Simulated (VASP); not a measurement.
# SnAs (R-3m) in VASP: further runs

SnAs is run at these levels: PBEsol; tasks: single point.

All numbers are computed with VASP 6.6.1; they aren't measurements. Logs are shortened: lines on timing, memory, paths and dates and some standing lists are left out, and cuts for length are marked.

### Step 1. The cell of the first run

The structure is trigonal, space group R-3m (No. 166). The conventional cell has a = 3.780 Å, b = 3.780 Å, c = 11.112 Å, α = 90.00°, β = 90.00°, γ = 120.00°. Sn (site symmetry -3m) has 6 As at 2.86 Å and 6 Sn at 3.78 Å within 3.8 Å. As (site symmetry -3m) has 6 Sn at 2.86 Å and 6 As at 3.78 Å within 3.8 Å.

### Step 2. Single point, PBEsol

INCAR reads:

```
SYSTEM = SnAs
ALGO = Fast
EDIFF = 1E-6
ENCUT = 520
GGA = PS
ISIF = 2
ISMEAR = 0
LASPH = .True.
LCHARG = .False.
LREAL = .False.
LWAVE = .False.
NBANDS = 16
NELM = 100
PREC = Accurate
SIGMA = 0.15
```

KPOINTS reads:

```
k-points
0
Gamma
  16 16 16
  0 0 0
```

POSCAR reads:

```
SnAs
1.0
    0.3564017120      3.0294145520      3.0294145520
    3.0294145520      0.3564017120      3.0294145520
    3.0294145520      3.0294145520      0.3564017120
Sn As
1 1
Direct
    0.0000000000      0.0000000000      0.0000000000
    0.5000000000      0.5000000000      0.5000000000
```

Potentials or basis: VASP PAW PBE potentials, release 64 (Sn_d, As).

Started as:

```
cat potpaw_PBE.64/Sn_d/POTCAR potpaw_PBE.64/As/POTCAR > POTCAR
mpirun -np 1 vasp_std > vasp.out
```

OUTCAR:

```text
SYSTEM = SnAs
   EDIFF = 1E-6
   ENCUT = 520
   GGA = PS
   ISIF = 2
   ISMEAR = 0
   LASPH = .True.
   LREAL = .False.
   NELM = 100
   PREC = Accurate

 ion  position               nearest neighbor table
   1  0.000  0.000  0.000-   2 2.86   2 2.86   2 2.86   2 2.86   2 2.86   2 2.86
   2  0.500  0.500  0.500-   1 2.86   1 2.86   1 2.86   1 2.86   1 2.86   1 2.86

  LATTYP: Found a trigonal (rhomboedric) cell.
 ALAT       =     4.2990379431
 COS(alpha) =     0.6134020619

  Lattice vectors:

 A1 = (   0.3564017120,   3.0294145520,   3.0294145520)
 A2 = (   3.0294145520,   0.3564017120,   3.0294145520)
 A3 = (   3.0294145520,   3.0294145520,   0.3564017120)

Analysis of symmetry for initial positions (statically):
=====================================================================
 Subroutine PRICEL returns:
 Original cell was already a primitive cell.

 Routine SETGRP: Setting up the symmetry group for a
 trigonal (rhombohedral) supercell.

 Subroutine GETGRP returns: Found 12 space group operations
 (whereof 12 operations were pure point group operations)
 out of a pool of 12 trial point group operations.

The static configuration has the point symmetry D_3d.

Analysis of symmetry for dynamics (positions and initial velocities):
=====================================================================
 Subroutine PRICEL returns:
 Original cell was already a primitive cell.

 Routine SETGRP: Setting up the symmetry group for a
 trigonal (rhombohedral) supercell.

 Subroutine GETGRP returns: Found 12 space group operations
 (whereof 12 operations were pure point group operations)
 out of a pool of 12 trial point group operations.

The dynamic configuration has the point symmetry D_3d.

 Subroutine INISYM returns: Found 12 space group operations
 (whereof 12 operations are pure point group operations),
 and found     1 'primitive' translations

----------------------------------------------------------------------------------------

                                     Primitive cell

  volume of cell :      45.8368

  direct lattice vectors                    reciprocal lattice vectors
     0.356401712  3.029414552  3.029414552    -0.197446780  0.176662908  0.176662908
     3.029414552  0.356401712  3.029414552     0.176662908 -0.197446780  0.176662908
     3.029414552  3.029414552  0.356401712     0.176662908  0.176662908 -0.197446780

  length of vectors
     4.299037943  4.299037943  4.299037943     0.318441199  0.318441199  0.318441199

  position of ions in fractional coordinates (direct lattice)
     0.000000000  0.000000000  0.000000000
     0.500000000  0.500000000  0.500000000

  ion indices of the primitive-cell ions
   primitive index   ion index
                 1           1
                 2           2

----------------------------------------------------------------------------------------

 KPOINTS: k-points

Automatic generation of k-mesh.
 Grid dimensions read from file:
 generate k-points for:   16   16   16

 Generating k-lattice:

  Cartesian coordinates                     Fractional coordinates (reciprocal lattice)
    -0.012340424  0.011041432  0.011041432     0.062500000  0.000000000  0.000000000
     0.011041432 -0.012340424  0.011041432     0.000000000  0.062500000  0.000000000
     0.011041432  0.011041432 -0.012340424     0.000000000  0.000000000  0.062500000

  Length of vectors
     0.019902575  0.019902575  0.019902575

  Shift w.r.t. Gamma in fractional coordinates (k-lattice)
     0.000000000  0.000000000  0.000000000

 Subroutine IBZKPT returns following result:
 ===========================================

 Found    417 irreducible k-points:

 Following reciprocal coordinates:
            Coordinates               Weight
  0.000000  0.000000  0.000000      1.000000
  0.062500  0.000000  0.000000      6.000000
  0.125000  0.000000  0.000000      6.000000
  0.187500  0.000000  0.000000      6.000000
  0.250000  0.000000  0.000000      6.000000
  0.312500 -0.000000 -0.000000      6.000000
[... 16 lines left out ...]
 -0.125000  0.062500  0.000000     12.000000
 -0.062500  0.062500  0.000000      6.000000
 [... further k-points ...]
   k-points           NKPTS =    417   k-points in BZ     NKDIM =    417   number of bands    NBANDS=     16
   number of dos      NEDOS =    301   number of ions     NIONS =      2
   total plane-waves  NPLWV =  32768
   dimension x,y,z NGX =    32 NGY =   32 NGZ =   32
   dimension x,y,z NGXF=    64 NGYF=   64 NGZF=   64
   ions per type =               1   1
   NGX,Y,Z   is equivalent  to a cutoff of  12.37, 12.37, 12.37 a.u.
   NGXF,Y,Z  is equivalent  to a cutoff of  24.75, 24.75, 24.75 a.u.
 SYSTEM =  SnAs
   PREC   = accura    normal or accurate (medium, high low for compatibility)
   ISTART =      0    job   : 0-new  1-cont  2-samecut
   ICHARG =      2    charge: 1-file 2-atom 10-const
   ISPIN  =      1    spin polarized calculation?
   LNONCOLLINEAR =      F non collinear calculations
   LSORBIT =      F    spin-orbit coupling
   LASPH  =      T    aspherical Exc in radial PAW
   ENCUT  =  520.0 eV  38.22 Ry    6.18 a.u.   7.99  7.99  7.99*2*pi/ulx,y,z
   NELM   =    100;   NELMIN=  2; NELMDL= -5     # of ELM steps
   EDIFF  = 0.1E-05   stopping-criterion for ELM
   LREAL  =      F    real-space projection
   EDIFFG = 0.1E-04   stopping-criterion for IOM
   NSW    =      0    number of steps for IOM
   IBRION =     -1    ionic relax: 0-MD 1-quasi-New 2-CG
   NFREE  =      0    steps in history (QN), initial steepest desc. (CG)
   ISIF   =      2    stress and relaxation
   ISYM   =      2    0-nonsym 1-usesym 2-fastsym
   POTIM  = 0.5000    time-step for ionic-motion
   TEBEG  =    0.0;   TEEND  =   0.0 temperature during run
   PSTRESS=    0.0 pullay stress
   NELECT =      19.0000    total number of electrons
   NUPDOWN=      -1.0000    fix difference up-down
   EMIN   =  10.00;   EMAX   =-10.00  energy-range for DOS
   EFERMI =   0.00;   METHOD = LEGACY
   ISMEAR =     0;   SIGMA  =   0.15  broadening in eV -4-tet -1-fermi 0-gaus
   EFERMI_NEDOS =   21; number of points for ismear=-14 and -15
   IALGO  =     68    algorithm
   IMIX   =      4    mixing-type and parameters
     AMIX     =   0.40;   BMIX     =  1.00
     AMIX_MAG =   1.60;   BMIX_MAG =  1.00
  volume/ion in A,a.u.               =      22.92       154.66
  Fermi-wavevector in a.u.,A,eV,Ry     =   1.220641  2.306677 20.272193  1.489964
  Thomas-Fermi vector in A             =   2.355851
   LORBIT       =      0    0 simple, 1 ext, 2 COOP (PROOUT), +10 PAW based schemes
   GGA     = PS    functional components
   LHFCALC =     F    Hartree Fock is set to
   AEXX    =    0.0000 exact exchange contribution
   IVDW    =     0    specifies the selected vdW correction
   LEPSILON=     F    determine dielectric tensor
   LRPA    =     F    only Hartree local field effects (RPA)
 non-spin polarized calculation
 RMM-DIIS sequential band-by-band and
 Gauss-broadening in eV      SIGMA  =   0.15
  energy-cutoff  :      520.00
  volume of cell :       45.84
 maximum number of plane-waves:      1249
   NGX = 15   NGY = 15   NGZ = 15

 number of electron      18.9999999 magnetization

 Free energy of the ion-electron system (eV)
  ---------------------------------------------------
  ext. energy  EPLUGINS =         0.00000000
  ---------------------------------------------------
  free energy    TOTEN  =        -9.34069197 eV

  energy without entropy =       -9.32747395  energy(sigma->0) =       -9.33408296

 E-fermi :   7.1020     XC(G=0): -10.5900

 val. band max:        7.0974818238   @ k =   0.4375   0.1875   0.1875
 cond. band min:       7.1070884998   @ k =  -0.0625   0.0625   0.0625
 fundamental gap:      0.0096066760
 Fermi energy:         7.1019581885

 k-point     1 :       0.0000    0.0000    0.0000
  band No.  band energies     occupation
      1     -14.2915      2.00000
      2     -14.2915      2.00000
      3     -14.2648      2.00000
      4     -14.2499      2.00000
      5     -14.2499      2.00000
      6      -6.1540      2.00000
[... 8 lines left out ...]
     15      14.2423      0.00000
     16      14.2423      0.00000

 k-point     2 :       0.0625    0.0000    0.0000
  band No.  band energies     occupation
      1     -14.2920      2.00000
      2     -14.2898      2.00000
      3     -14.2636      2.00000
      4     -14.2507      2.00000
      5     -14.2503      2.00000
      6      -6.1016      2.00000
[... 8 lines left out ...]
     15      13.9103      0.00000
     16      14.4038      0.00000

 k-point     3 :       0.1250    0.0000    0.0000
  band No.  band energies     occupation
      1     -14.2937      2.00000
      2     -14.2852      2.00000
      3     -14.2601      2.00000
      4     -14.2528      2.00000
      5     -14.2511      2.00000
      6      -5.9453      2.00000
[... 8 lines left out ...]
     15      13.6728      0.00000
     16      14.8164      0.00000

 k-point     4 :       0.1875    0.0000    0.0000
  band No.  band energies     occupation
      1     -14.2968      2.00000
      2     -14.2791      2.00000
      3     -14.2567      2.00000
      4     -14.2536      2.00000
      5     -14.2516      2.00000
      6      -5.6885      2.00000
[... 8 lines left out ...]
     15      14.2443      0.00000
     16      15.4390      0.00000
[... 324 lines left out ...]
 k-point    22 :      -0.1875    0.0625   -0.0000
  band No.  band energies     occupation
      1     -14.2981      2.00000
      2     -14.2762      2.00000
      3     -14.2591      2.00000
      4     -14.2522      2.00000
      5     -14.2489      2.00000
      6      -5.5229      2.00000
[... 8 lines left out ...]
     15      14.3388      0.00000
     16      16.4547      0.00000

 k-point    23 :      -0.1250    0.0625    0.0000
  band No.  band energies     occupation
      1     -14.2949      2.00000
      2     -14.2817      2.00000
      3     -14.2568      2.00000
      4     -14.2556      2.00000
      5     -14.2511      2.00000
      6      -5.8154      2.00000
[... 8 lines left out ...]
     15      13.6302      0.00000
     16      15.5656      0.00000

 k-point    24 :      -0.0625    0.0625    0.0000
  band No.  band energies     occupation
      1     -14.2930      2.00000
      2     -14.2867      2.00000
      3     -14.2613      2.00000
      4     -14.2527      2.00000
      5     -14.2505      2.00000
      6      -6.0098      2.00000
[... 8 lines left out ...]
     15      13.5621      0.00000
     16      14.8568      0.00000

 [... further k-points ...]
[... 5 lines left out ...]
  --------------------------------------------------------------------------------------
  -------------------------------------------------------------------------------------
  Total        0.3453167      0.3453167      0.3453167     -1.0216230     -1.0216230     -1.0216230
  in kB       12.0701802     12.0701802     12.0701802    -35.7097560    -35.7097560    -35.7097560
  external PRESSURE =      12.0701802 kB  Pullay stress =       0.0000000 kB

 VOLUME and BASIS-vectors are now :
 -----------------------------------------------------------------------------
  energy-cutoff  :      520.00
  volume of cell :       45.84
      direct lattice vectors                 reciprocal lattice vectors
     0.356401712  3.029414552  3.029414552    -0.197446780  0.176662908  0.176662908
     3.029414552  0.356401712  3.029414552     0.176662908 -0.197446780  0.176662908
     3.029414552  3.029414552  0.356401712     0.176662908  0.176662908 -0.197446780

 POSITION                                       TOTAL-FORCE (eV/Angst)
 -----------------------------------------------------------------------------------
      0.00000      0.00000      0.00000         0.000000     -0.000000     -0.000000
      3.20762      3.20762      3.20762        -0.000000      0.000000      0.000000
 -----------------------------------------------------------------------------------
    total drift:                                0.000000     -0.000000     -0.000000

  FREE ENERGIE OF THE ION-ELECTRON SYSTEM (eV)
  ---------------------------------------------------
  free  energy   TOTEN  =        -9.3406919730 eV

  energy  without entropy=       -9.3274739495  energy(sigma->0) =       -9.33408296
```

It took 3.4 min on 1 thread of Oxide Virtual Turin-like, shared host; peak memory 0.4 GiB.

What came out:

| Quantity | Value |
| --- | --- |
| Free energy | -9.3407 eV |
| Pressure | 1.2 GPa |
| Band gap on the k mesh | zero (an odd number of electrons rules out a gap without spin polarisation) |

Caveat: the PAW data sets were made with another functional, which shifts forces and pressure a little; spin-orbit coupling is left out, which moves the levels of the heavy elements.

### Step 3. Single point, PBEsol

INCAR reads:

```
PREC     = Accurate       # precision mode
ENCUT    = 520            # plane-wave cutoff, eV
EDIFF    = 1E-6           # SCF threshold, eV
ISMEAR   = 0              # smearing method
SIGMA    = 0.15           # smearing width, eV
LREAL    = False          # projectors in reciprocal space
LASPH    = True           # aspherical terms in the spheres
NELM     = 80             # most SCF steps
ALGO     = Fast           # electronic algorithm
ISIF     = 2              # what is computed and relaxed
LWAVE    = False          # write WAVECAR
LCHARG   = False          # write CHGCAR
GGA      = PS             # functional
NBANDS   = 16             # bands
```

KPOINTS reads:

```
Automatic mesh
0
Gamma
  16 16 16
```

POSCAR reads:

```
SnAs
1.0
    1.1106705780      3.4906789596      3.4906789596
    3.4906789596      1.1106705780      3.4906789596
    3.4906789596      3.4906789596      1.1106705780
Sn As
1 1
Direct
    0.0000000000      0.0000000000      0.0000000000
    0.5000000000      0.5000000000      0.5000000000
```

Potentials or basis: VASP PAW PBE potentials, release 64 (Sn_d, As).

Started as:

```
cat potpaw_PBE.64/Sn_d/POTCAR potpaw_PBE.64/As/POTCAR > POTCAR
mpirun -np 1 vasp_std > vasp.out
```

Wall time 6.9 min (1 thread of Oxide Virtual Turin-like, shared host); peak memory 0.46 GiB.

Results (log left out):

```
Free energy            : -8.8446 eV
Pressure               : -0.7 GPa
Band gap on the k mesh : zero (an odd number of electrons rules out a gap without spin polarisation)
```

Stress tensor (GPa, compression positive):
```
-0.67 -0.71 -0.71
-0.71 -0.67 -0.71
-0.71 -0.71 -0.67
```

Levels at points of the mesh, in eV from the Fermi level:
| k point | band 6 | band 7 | band 8 | band 9 | band 10 | band 11 | band 12 | band 13 |
| --- | --- | --- | --- | --- | --- | --- | --- | --- |
| (0.00, 0.00, 0.00) | -13.24 | -6.68 | -5.01 | 2.21 | 2.21 | 7.22 | 7.22 | 7.34 |
| (0.50, 0.00, 0.00) | -10.38 | -7.33 | -2.69 | -2.58 | 0.43 | 0.71 | 1.17 | 3.12 |
| (0.50, 0.50, 0.00) | -10.17 | -5.65 | -5.59 | -4.51 | -0.22 | 2.80 | 4.45 | 5.72 |
| (0.50, 0.50, 0.50) | -12.31 | -10.28 | 2.00 | 2.41 | 2.41 | 2.61 | 5.95 | 5.95 |

Caveat: the PAW data sets were made with another functional, which shifts forces and pressure a little; spin-orbit coupling is left out, which moves the levels of the heavy elements.

[end of part 1 of 2]
